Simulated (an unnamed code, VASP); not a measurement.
## Cross-check of TlBi2 between VASP and the unnamed code

Wanted: the spread between two codes on one cell, functional and k mesh. The cell is taken from a series of VASP runs on this material, whose earlier steps may have relaxed, scaled or displaced it; both programs get it as it stands.

Main program and level: unnamed code; plane waves, with VASP 6.6.1 beside it; relaxation of cell and atoms at PBEsol with D3(BJ).

## (1) The structure

It takes space group P6/mmm (No. 191, hexagonal). Conventional cell: a = 5.506 Å, b = 5.506 Å, c = 3.310 Å, α = 90.00°, β = 90.00°, γ = 120.00°. Nearest to Bi lie 5 Bi at 3.18 to 3.31 Å and 6 Tl at 3.58 Å. Nearest to Tl lie 2 Tl at 3.31 Å and 12 Bi at 3.58 Å. Farther neighbours are not listed.

Structure file:

```cif
data_structure
_symmetry_space_group_name_H-M 'P6/mmm'
_symmetry_Int_Tables_number 191
_cell_length_a 5.5059
_cell_length_b 5.5059
_cell_length_c 3.3098
_cell_angle_alpha 90.000
_cell_angle_beta 90.000
_cell_angle_gamma 120.000
_cell_volume 86.89
loop_
_atom_site_label
_atom_site_type_symbol
_atom_site_symmetry_multiplicity
_atom_site_Wyckoff_symbol
_atom_site_fract_x
_atom_site_fract_y
_atom_site_fract_z
_atom_site_occupancy
Bi1 Bi 2 d 0.33333 0.66667 0.50000 1
Tl1 Tl 1 a 0.00000 0.00000 0.00000 1
```

## (2) the unnamed code: relaxation of cell and atoms, PBEsol with D3(BJ)

The unnamed code runs on its default PAW (the set named soft_2) files.

The relaxed volume is the usual yardstick between codes: its relative difference is about their pressure difference at one cell divided by the bulk modulus.

The input, input.yaml:

```yaml
crystal:
  lattice:
    - [5.5058660776, 0.0, 0.0]
    - [-2.7529330388, 4.7682198931, 0.0]
    - [0.0, 0.0, 3.3097812572]
  atoms:
    - { symbol: Bi, position: [0.3333333333, 0.6666666667, 0.5] }
    - { symbol: Bi, position: [0.6666666667, 0.3333333333, 0.5] }
    - { symbol: Tl, position: [0.0, 0.0, 0.0] }
hamiltonian:
  xc: pbesol
  pseudopotentials: { kind: paw }
  dispersion: d3bj
kpoints:
  mp_grid: { grid: [8, 8, 10] }
scf:
  occupations: { method: methfessel_paxton, width: 0.15 }
relax:
  f_tol: 0.01
  max_steps: 60
  cell: { stress_tol: 0.05 }
output:
  forces: true
  stress: true
```

Launch:

```
$ dft run input.yaml --threads 4 --pin off --max-ram 9216MiB --backend cpu --events-out ev --progress --plain --runs-dir out
```

Numbers of over 12 decimals in the logs are rounded to 6 here.

The log of the run:

```text
Engine: dft, aarch64-unknown-linux-gnu
Pseudopotentials: kind: paw
Pseudopotential: Bi, paw, valence charge 15, recommended cutoff 420 eV (normal), Bi.paw
Pseudopotential: Tl, paw, valence charge 13, recommended cutoff 420 eV (normal), Tl.paw
Functional definition: PBEsol
  exchange = pbesol_x
  correlation = pbesol_c
Crystal: 3 atoms, lattice volume = 86.892 Å³
Basis set: ecut = 420 eV, 1697 PW (Γ), exchange–correlation on 80×80×48 points (8 copies of the dense FFT grid, shifted against one another)
Bands: 26, of which v1, the nominal top of the filled ones, is band 22 counted from 1 (21 counted from 0)
Symmetry: 24 space group operations
Space group: P6/mmm (ITA 191), of the structure as read, at distance tolerance 4.4e-5 Å
k-points: 60 of 640
Non-local potential: Bi, projectors of the file, l = 0: 2, l = 1: 2, l = 2: 2, l = 3: 2
Non-local potential: Tl, projectors of the file, l = 0: 2, l = 1: 2, l = 2: 2, l = 3: 1
PAW form: soft (Blöchl's): semilocal exchange-correlation on the pseudo side does not see the compensation charge
PAW frozen core: Bi, regenerated for the run's functional, and the local potential with it (the file was generated under x = pbe(κ = 0.804, μ = 0.219515), c = pbe(β = 0.066725))
PAW frozen core: Tl, regenerated for the run's functional, and the local potential with it (the file was generated under x = pbe(κ = 0.804, μ = 0.219515), c = pbe(β = 0.066725))
PAW one-centre angular grid: Bi, 590 points (default); XC on 64 Gauss nodes
PAW one-centre angular grid: Tl, 590 points (default); XC on 64 Gauss nodes
Initial density: superposition of atomic densities (neutral atoms: chi_scale 0, normalization atom), corrected by the library's trained network
Initial wavefunctions: pseudopotential atomic-orbital guess
Functional: x = pbesol(κ = 0.804, μ = 0.123457), c = pbesol(β = 0.046)
SCF iter   1: F=—  HF=-35781.221638 eV  |F-HF|=—  |Δ(HF+E_count)|=         —  Δρ=2.26e-3  dr2=6.87e-3  ethr=1.77e-3  ⟨swp⟩=6.1  Hψ=7162  notcnv=0
preconditioner: auto → Kerker (q_TF=auto, 2.426 Å⁻¹)  [metal: Δε(μ)=0.052 eV  Ē_g=17.645 eV  σ=0.150 eV  W_gap=0.28  n_scr=26 (ndim 8)  ℏωp=26.1 eV  f_vac=0.000  D(μ)=1.62/eV (n_scr^D=6)]
SCF iter   2: F=—  HF=-35781.218708 eV  |F-HF|=—  |Δ(HF+E_count)|=   2.93e-3  S|Δr|=    0.00e0  Δρ=1.18e-3  dr2=2.11e-3  ethr=1.60e-5  ⟨swp⟩=2.5  Hψ=3015  notcnv=0
SCF iter   3: F=—  HF=-35781.218058 eV  |F-HF|=—  |Δ(HF+E_count)|=   6.50e-4  S|Δr|=    0.00e0  Δρ=3.25e-4  dr2=1.64e-4  ethr=4.92e-6  ⟨swp⟩=2.1  Hψ=2341  notcnv=0
SCF iter   4: F=—  HF=-35781.218022 eV  |F-HF|=—  |Δ(HF+E_count)|=   3.69e-5  S|Δr|=    0.00e0  Δρ=1.05e-4  dr2=2.03e-5  ethr=3.82e-7  ⟨swp⟩=2.7  Hψ=2576  notcnv=0
SCF iter   5: F=—  HF=-35781.218018 eV  |F-HF|=—  |Δ(HF+E_count)|=   3.57e-6  S|Δr|=    0.00e0  Δρ=3.05e-5  dr2=1.04e-6  ethr=4.73e-8  ⟨swp⟩=2.2  Hψ=2330  notcnv=0
SCF iter   6: F=-35781.218018 eV  HF=-35781.218018 eV  |F-HF|=1.11e-8  |Δ(HF+E_count)|=   4.18e-9  S|Δr|=    0.00e0  Δρ=7.49e-6  dr2=6.37e-8  ethr=2.33e-10  ⟨swp⟩=4.0  Hψ=6992  notcnv=0
SCF 1 converged in 6 iterations: F = -35781.218018 eV  dr2 = 6.37e-8
  greatest PAW one-centre occupation: 0.988 electrons in one spin orbital (limit 2), on the Bi atom at site 1 (counted from 0), in its partial waves of l = 2
relax step   1: F+E_penalty+E_count = -35781.21801792 eV  Δ(F+E_penalty+E_count) = +0.000e0 eV  max|allowed force component| = 1.480e-16 eV/Å  Δτ_max = 0.0000 Å  P = +0.049 GPa  Ω = 86.892 Å³  (6 SCF iters, dr2 threshold 1.00e-7 eV, accepted)
[...]
relax step   2: F+E_penalty+E_count = -35781.21800347 eV  Δ(F+E_penalty+E_count) = +1.445e-5 eV  max|allowed force component| = 4.441e-16 eV/Å  Δτ_max = 0.0000 Å  P = -0.022 GPa  Ω = 87.002 Å³  energy of the carried Pulay correction = -2.363e-5 eV  (4 SCF iters, dr2 threshold 6.49e-9 eV, accepted)
[...]
relax step   3: F+E_penalty+E_count = -35781.21802496 eV  Δ(F+E_penalty+E_count) = -2.149e-5 eV  max|allowed force component| = 3.577e-16 eV/Å  Δτ_max = 0.0000 Å  P = -0.023 GPa  Ω = 87.002 Å³  stress off target by 2.40e-2 GPa  SCF on the basis re-selected at this cell (its energy is not comparable with the rows above)  (5 SCF iters)
basis re-selected at this cell: Δ(F+E_penalty+E_count) = -2.149e-5 eV, ΔP = -0.000 GPa vs the last step (what re-selecting the basis moved, of the pressure what is left beyond the Pulay correction that the steps carried, after the strain that the cell walked since its last selection, with what the two solves' SCF thresholds leave and, on support functions, any second-order correction that the steps lacked; it is no m [...]
SCF converged after 5 iterations
Stability not checked: this state was not tested for a lower state beside it, because cold or Methfessel-Paxton smearing, or corrected tetrahedra, fill the levels in a way that the test cannot read (fill_not_monotonic; see scf.lower_state_search)
Free energy (F): -35781.218025 eV
Harris-Foulkes:  -35781.218025 eV  (|F-HF|=7.28e-12)
Internal energy: -35781.217630 eV  (E = F + TS)
E sigma→0 (E₀):  -35781.217926 eV
Entropy (-TS):   -0.000395 eV (-0.132 meV/atom)
Fermi energy:    11.900278 eV
--- Per-component energies (eV) ---
  E_band       = -133.828411
  E_kinetic    = 941.073455
  E_local      = -3613.503120  (includes V_loc(G=0)·N_el)
  E_nonlocal   = 1442.619720
  E_hartree    = 1187.795322
  E_xc         = -531.344914
  E_vxc        = -433.062056  (∫ρ·V_xc dr)
  E_paw        = -31035.531538  (= ΣΔE_a)
  E_vpaw       = -846.546183  (= ΣTr[D̂ρ^β])
  E_aug_tail   = -0.000900  (compensation charges beyond the density's cutoff)
  E_ewald      = -4171.049353
  E_disp       = -1.494072  (pairwise vdW)
  E_core_change = 0.217769  (= ΣΔE_core)
  E_smearing   = -0.000395  (= −TS)
  E_closure    = 0.000000  (closes the sum)
  Σ components = -35781.218025   (vs F -35781.218025, Δ=0.00e0)
--- Forces (eV/Å), atoms counted from 1 ---
  atom   1  Bi    -0.00000000     0.00000000    -0.00000000
  atom   2  Bi    -0.00000000    -0.00000000     0.00000000
  atom   3  Tl     0.00000000    -0.00000000     0.00000000
  max |Σ_I F_I| component: 7.40e-17 eV/Å
--- Stress (GPa, compression-positive) ---
       -0.023977       0.000000      -0.000000
        0.000000      -0.023977       0.000000
       -0.000000      -0.000000      -0.019762
  P = ⅓ Tr σ = -0.0226 GPa (-0.226 kbar)
--- Relaxed structure (2 steps of the walk, 2 accepted, 1 SCFs on fresh bases) ---
  F+E_penalty+E_count = -35781.21802496 eV   max|allowed force component| = 3.577e-16 eV/Å   (the final SCF, on the basis selected at the relaxed cell)
  cell:  # Å, volume = 87.0022 Å³
    - [5.508234, 0.0, 0.0]
    - [-2.754117, 4.770271, 0.0]
    - [0.0, 0.0, 3.311119]
  atoms:
    - { symbol: Bi, position: [0.333333, 0.666667, 0.5] }
    - { symbol: Bi, position: [0.666667, 0.333333, 0.5] }
    - { symbol: Tl, position: [0, 0, 0.0] }
```

It took 9 s on 4 threads of Arm Neoverse N1, shared host; peak memory 0.46 GiB.

## (3) VASP: relaxation of cell and atoms, PBEsol with D3(BJ)

The same cell, functional, mesh and smearing now go to VASP, with its own data sets and cutoff.

Lines of VASP's logs that name or quote its potential files are left out.

The input, INCAR:

```
SYSTEM = TlBi2
PREC = Accurate
ENCUT = 450
EDIFF = 1E-06
NELM = 100
ISMEAR = 1
SIGMA = 0.15
LREAL = .FALSE.
ALGO = Normal
GGA = PS
IVDW = 12
NBANDS = 27
LORBIT = 11
LWAVE = .FALSE.
LCHARG = .FALSE.
KPAR = 2
IBRION = 2
NSW = 50
ISIF = 3
EDIFFG = -0.004
```

The input, POSCAR:

```
TlBi2
1.0
    5.5058660776      0.0000000000      0.0000000000
   -2.7529330388      4.7682198931      0.0000000000
    0.0000000000      0.0000000000      3.3097812572
Bi Tl
2 1
Direct
    0.3333333333      0.6666666667      0.5000000000
    0.6666666667      0.3333333333      0.5000000000
    0.0000000000      0.0000000000      0.0000000000
```

The input, KPOINTS:

```
Automatic mesh
0
Gamma
8 8 10
0 0 0
```

Potentials, in the order of the species: Bi_d and Tl_d (PBE family, release 64).

Launch:

```
$ mpirun -np 2 vasp_std
```

The log of the run:

```text
[banner, memory and clock lines left out]
running    2 mpi-ranks, on    1 nodes
 distrk:  each k-point on    1 cores,    2 groups
 distr:  one band on    1 cores,    1 groups

 POSCAR found type information on POSCAR BiTl
 POSCAR found :  2 types and       3 ions
|                                                                             |
|               ----> ADVICE to this user running VASP <----                  |
|                                                                             |
|     You enforced a specific xc type in the INCAR file but a different       |
|     [... a line on the potential file left out ...]
|     I HOPE YOU KNOW WHAT YOU ARE DOING!                                     |
|                                                                             |

 LDA part: xc-table for (Slater+PW92), standard interpolation
 POSCAR, INCAR and KPOINTS ok, starting setup
 FFT: planning ... GRIDC
 FFT: planning ... GRID_SOFT
 FFT: planning ... GRID
 WAVECAR not read
 entering main loop
       N       E                     dE             d eps       ncg     rms          rms(c)
DAV:   1     0.408476295809E+03    0.40848E+03   -0.20979E+04  3248   0.168E+03
DAV:   2     0.237257664300E+02   -0.38475E+03   -0.37835E+03  3286   0.462E+02
DAV:   3    -0.100986811066E+02   -0.33824E+02   -0.33347E+02  3807   0.152E+02
DAV:   4    -0.112790022721E+02   -0.11803E+01   -0.11736E+01  3732   0.289E+01
DAV:   5    -0.113306383350E+02   -0.51636E-01   -0.51627E-01  4320   0.575E+00    0.274E+00
DAV:   6    -0.112892636417E+02    0.41375E-01   -0.91303E-02  3596   0.272E+00    0.188E+00
DAV:   7    -0.112807533059E+02    0.85103E-02   -0.40636E-02  3661   0.190E+00    0.618E-01
DAV:   8    -0.112801598419E+02    0.59346E-03   -0.44131E-03  3610   0.521E-01    0.425E-02
DAV:   9    -0.112801681012E+02   -0.82594E-05   -0.24765E-04  4202   0.959E-02    0.198E-02
DAV:  10    -0.112801682276E+02   -0.12640E-06   -0.35900E-05  4216   0.656E-02    0.794E-03
DAV:  11    -0.112801672255E+02    0.10021E-05   -0.30118E-06  2792   0.185E-02    0.224E-03
DAV:  12    -0.112801667882E+02    0.43735E-06   -0.11244E-06  1791   0.101E-02
   1 F= -.12775718E+02 E0= -.12775594E+02  d E =-.127757E+02
 curvature:   0.00 expect dE= 0.000E+00 dE for cont linesearch  0.000E+00
 trial: gam= 0.00000 g(F)=  0.187E-46 g(S)=  0.866E-04 ort = 0.000E+00 (trialstep = 0.100E+01)
 search vector abs. value=  0.866E-04
 bond charge predicted
       N       E                     dE             d eps       ncg     rms          rms(c)
DAV:   1    -0.112854972904E+02   -0.53301E-02   -0.55080E-02  3549   0.288E+00    0.245E-01
DAV:   2    -0.112836835739E+02    0.18137E-02   -0.36594E-03  3481   0.726E-01    0.950E-02
DAV:   3    -0.112833686555E+02    0.31492E-03   -0.13198E-03  3628   0.423E-01    0.395E-02
DAV:   4    -0.112833655297E+02    0.31258E-05   -0.78938E-05  3336   0.540E-02    0.572E-03
DAV:   5    -0.112833649575E+02    0.57225E-06   -0.19287E-05  4080   0.431E-02    0.747E-03
DAV:   6    -0.112833641989E+02    0.75858E-06   -0.12535E-06  1938   0.122E-02
   2 F= -.12775729E+02 E0= -.12775601E+02  d E =-.108970E-04
 trial-energy change:   -0.000011  1 .order   -0.000011   -0.000087    0.000064
 step:   0.5736(harm=  0.5736)  dis= 0.00000  next Energy=   -12.775743 (dE=-0.248E-04)
 bond charge predicted
       N       E                     dE             d eps       ncg     rms          rms(c)
DAV:   1    -0.112824064299E+02    0.95853E-03   -0.99667E-03  3534   0.122E+00    0.105E-01
DAV:   2    -0.112820710945E+02    0.33534E-03   -0.66892E-04  3475   0.310E-01    0.406E-02
DAV:   3    -0.112820145183E+02    0.56576E-04   -0.24032E-04  3620   0.181E-01    0.168E-02
DAV:   4    -0.112820174121E+02   -0.28938E-05   -0.14488E-05  2902   0.231E-02    0.246E-03
DAV:   5    -0.112820173915E+02    0.20590E-07   -0.39725E-06  2846   0.209E-02
   3 F= -.12775740E+02 E0= -.12775614E+02  d E =-.222249E-04
 curvature:  -0.29 expect dE=-0.114E-06 dE for cont linesearch -0.820E-07
 trial: gam=-0.05287 g(F)=  0.483E-46 g(S)=  0.396E-06 ort = 0.497E-05 (trialstep = 0.915E+00)
 search vector abs. value=  0.112E-06
 reached required accuracy - stopping structural energy minimisation
```

Parts of OUTCAR (step 3):

```text
ion  position               nearest neighbor table
   1  0.333  0.667  0.500-   2 3.18   2 3.18   2 3.18   3 3.58   3 3.58   3 3.58   3 3.58   3 3.58
                             3 3.58
   2  0.667  0.333  0.500-   1 3.18   1 3.18   1 3.18   3 3.58   3 3.58   3 3.58   3 3.58   3 3.58
                             3 3.58
   3  0.000  0.000  0.000-   1 3.58   2 3.58   1 3.58   2 3.58   2 3.58   2 3.58   1 3.58   1 3.58
                             2 3.58   2 3.58   1 3.58   1 3.58

  LATTYP: Found a hexagonal cell.
 ALAT       =     5.5058660776
 C/A-ratio  =     0.6011372617

 Subroutine GETGRP returns: Found 24 space group operations
 (whereof 24 operations were pure point group operations)

The static configuration has the point symmetry D_6h.

 Found     60 irreducible k-points:

   k-points           NKPTS =     60   k-points in BZ     NKDIM =     60   number of bands    NBANDS=     27

   dimension x,y,z NGX =    40 NGY =   40 NGZ =   24
   dimension x,y,z NGXF=    80 NGYF=   80 NGZF=   48

   ENCUT  =  450.0 eV  33.07 Ry    5.75 a.u.   9.52  9.52  5.72*2*pi/ulx,y,z

   NELECT =      43.0000    total number of electrons

 k-points in reciprocal lattice and weights: Automatic mesh
   0.00000000  0.00000000  0.00000000       0.002
   0.12500000  0.00000000  0.00000000       0.009
   0.25000000  0.00000000  0.00000000       0.009
   0.37500000  0.00000000  0.00000000       0.009
   0.50000000  0.00000000  0.00000000       0.005
   0.12500000  0.12500000  0.00000000       0.009
   0.25000000  0.12500000  0.00000000       0.019
   0.37500000  0.12500000  0.00000000       0.019
   0.25000000  0.25000000  0.00000000       0.009
[...]
0.25000000  0.25000000  0.50000000       0.009
   0.37500000  0.25000000  0.50000000       0.009

 Edisp (eV)   -1.49236

 average (electrostatic) potential at core
       1-102.8679       2-102.8679       3 -81.5323

 E-fermi :   7.8997

 k-point     1 :       0.0000    0.0000    0.0000
  band No.  band energies     occupation
    ...
     18       1.8581      2.00000
     19       4.4585      2.00000
     20       4.4585      2.00000
     21       5.7507      2.00000
     22       5.7507      2.00000
     23      10.1119     -0.00000
     24      13.8849      0.00000
     25      14.5675      0.00000
     26      15.2735      0.00000
     27      15.2735      0.00000

 k-point     2 :       0.1250    0.0000    0.0000
  band No.  band energies     occupation
    ...
     18       1.5909      2.00000
     19       4.0348      2.00000
     20       4.4105      2.00000
     21       6.3732      2.00000
     22       6.6732      2.00000
     23      10.2259     -0.00000
     24      13.6907      0.00000
     25      14.0698      0.00000
     26      14.6572      0.00000
     27      14.8729      0.00000

 k-point     3 :       0.2500    0.0000    0.0000
  band No.  band energies     occupation
    ...
     17      -2.4307      2.00000
     18       1.0183      2.00000
     19       3.4717      2.00000
     20       5.0094      2.00000
     21       7.5310      2.00278
     22       8.3695     -0.00009
     23      10.5528     -0.00000
     24      12.0208      0.00000
     25      13.2069      0.00000
     26      13.6979      0.00000
    ...

 Edisp (eV)   -1.49372

  Total       0.00134     0.00134     0.00459     0.00000     0.00000     0.00000
  in kB       0.02466     0.02466     0.08451     0.00000     0.00000     0.00000
  external pressure =        0.04 kB  Pullay stress =        0.00 kB

  energy-cutoff  :      450.00
  volume of cell :       86.99
      direct lattice vectors                 reciprocal lattice vectors
     5.508006163  0.000000000 -0.000000000     0.181553900  0.104820193 -0.000000000
    -2.754003081  4.770073261  0.000000000    -0.000000000  0.209640386  0.000000000
     0.000000000  0.000000000  3.311088482     0.000000000  0.000000000  0.302015487

 POSITION                                       TOTAL-FORCE (eV/Angst)
 -----------------------------------------------------------------------------------
     -0.00000      3.18005      1.65554        -0.000000      0.000000      0.000000
      2.75400      1.59002      1.65554         0.000000      0.000000     -0.000000
      0.00000      0.00000     -0.00000         0.000000      0.000000     -0.000000
 -----------------------------------------------------------------------------------
    total drift:                               -0.000000      0.000000      0.000000

  FREE ENERGIE OF THE ION-ELECTRON SYSTEM (eV)
  ---------------------------------------------------
  free  energy   TOTEN  =       -12.7757403955 eV

  energy  without entropy=      -12.7753620317  energy(sigma->0) =      -12.77561427

 reached required accuracy - stopping structural energy minimisation

 total charge
# of ion       s       p       d       tot
------------------------------------------
    1        1.540   1.336   9.922  12.797
    2        1.540   1.336   9.922  12.797
    3        1.211   0.356   9.645  11.212
--------------------------------------------------
tot          4.290   3.027  29.489  36.806

[... 3 further parts left out ...]
```

Dispersion corrections of this kind ignore metallic screening and tend to overbind metals.

## (4) Differences

Known differences besides the potentials themselves: both relaxations stop at a tolerance, which leaves soft axes loose, and VASP keeps its plane-wave basis; the cutoff is 420 eV in the unnamed code and 450 eV in VASP; the unnamed code makes its cores anew for this functional, VASP keeps those of its PBE data sets; VASP leaves aspherical gradient terms in its spheres out (LASPH is not set), the unnamed code keeps them; the unnamed code adds a Pulay correction to the stress that steers its cell, VASP none. Total energies have different zeros and are not compared.

The two programs side by side:

| quantity | unnamed code | VASP | difference |
| --- | --- | --- | --- |
| volume (Å³) | 87.00 | 86.99 | +0.01 % |
| edge a after relaxation, in the typed setting (Å) | 5.508 | 5.508 | +0.00 % |
| edge c after relaxation, in the typed setting (Å) | 3.311 | 3.311 | +0.00 % |

The walks stopped with -0.02 GPa left in the unnamed code and 0.00 GPa in VASP; each walk ends within a tolerance, so the volume difference is uncertain by about these residues over the bulk modulus, most in soft cells.

## (5) Outcome

| Property | Result |
| --- | --- |
| difference in volume (relaxation of cell and atoms, PBEsol with D3(BJ)) | 0.0092 % |

In words: The difference in volume is 0.0092 % (relaxation of cell and atoms, PBEsol with D3(BJ)), within the 1.2 % picked in this series as the mark of a large difference, as far as the stopping tolerances let one tell. Such differences can come from data sets, numerical settings and the points named under the comparisons, not from the functional's error against experiment.

[Lines on the potential files, build, host, timing and source positions are cut from VASP's logs without a mark.]

[Logs are printed without paths, hosts, clocks, repeated set-up lines and the standing remarks that a program may print on its own settings, such as how far it seeks lower states.]

[Hosts, paths, dates, database ids (printed as entryN), source tags and the programs' standing remarks are cut or masked in the printed files.]
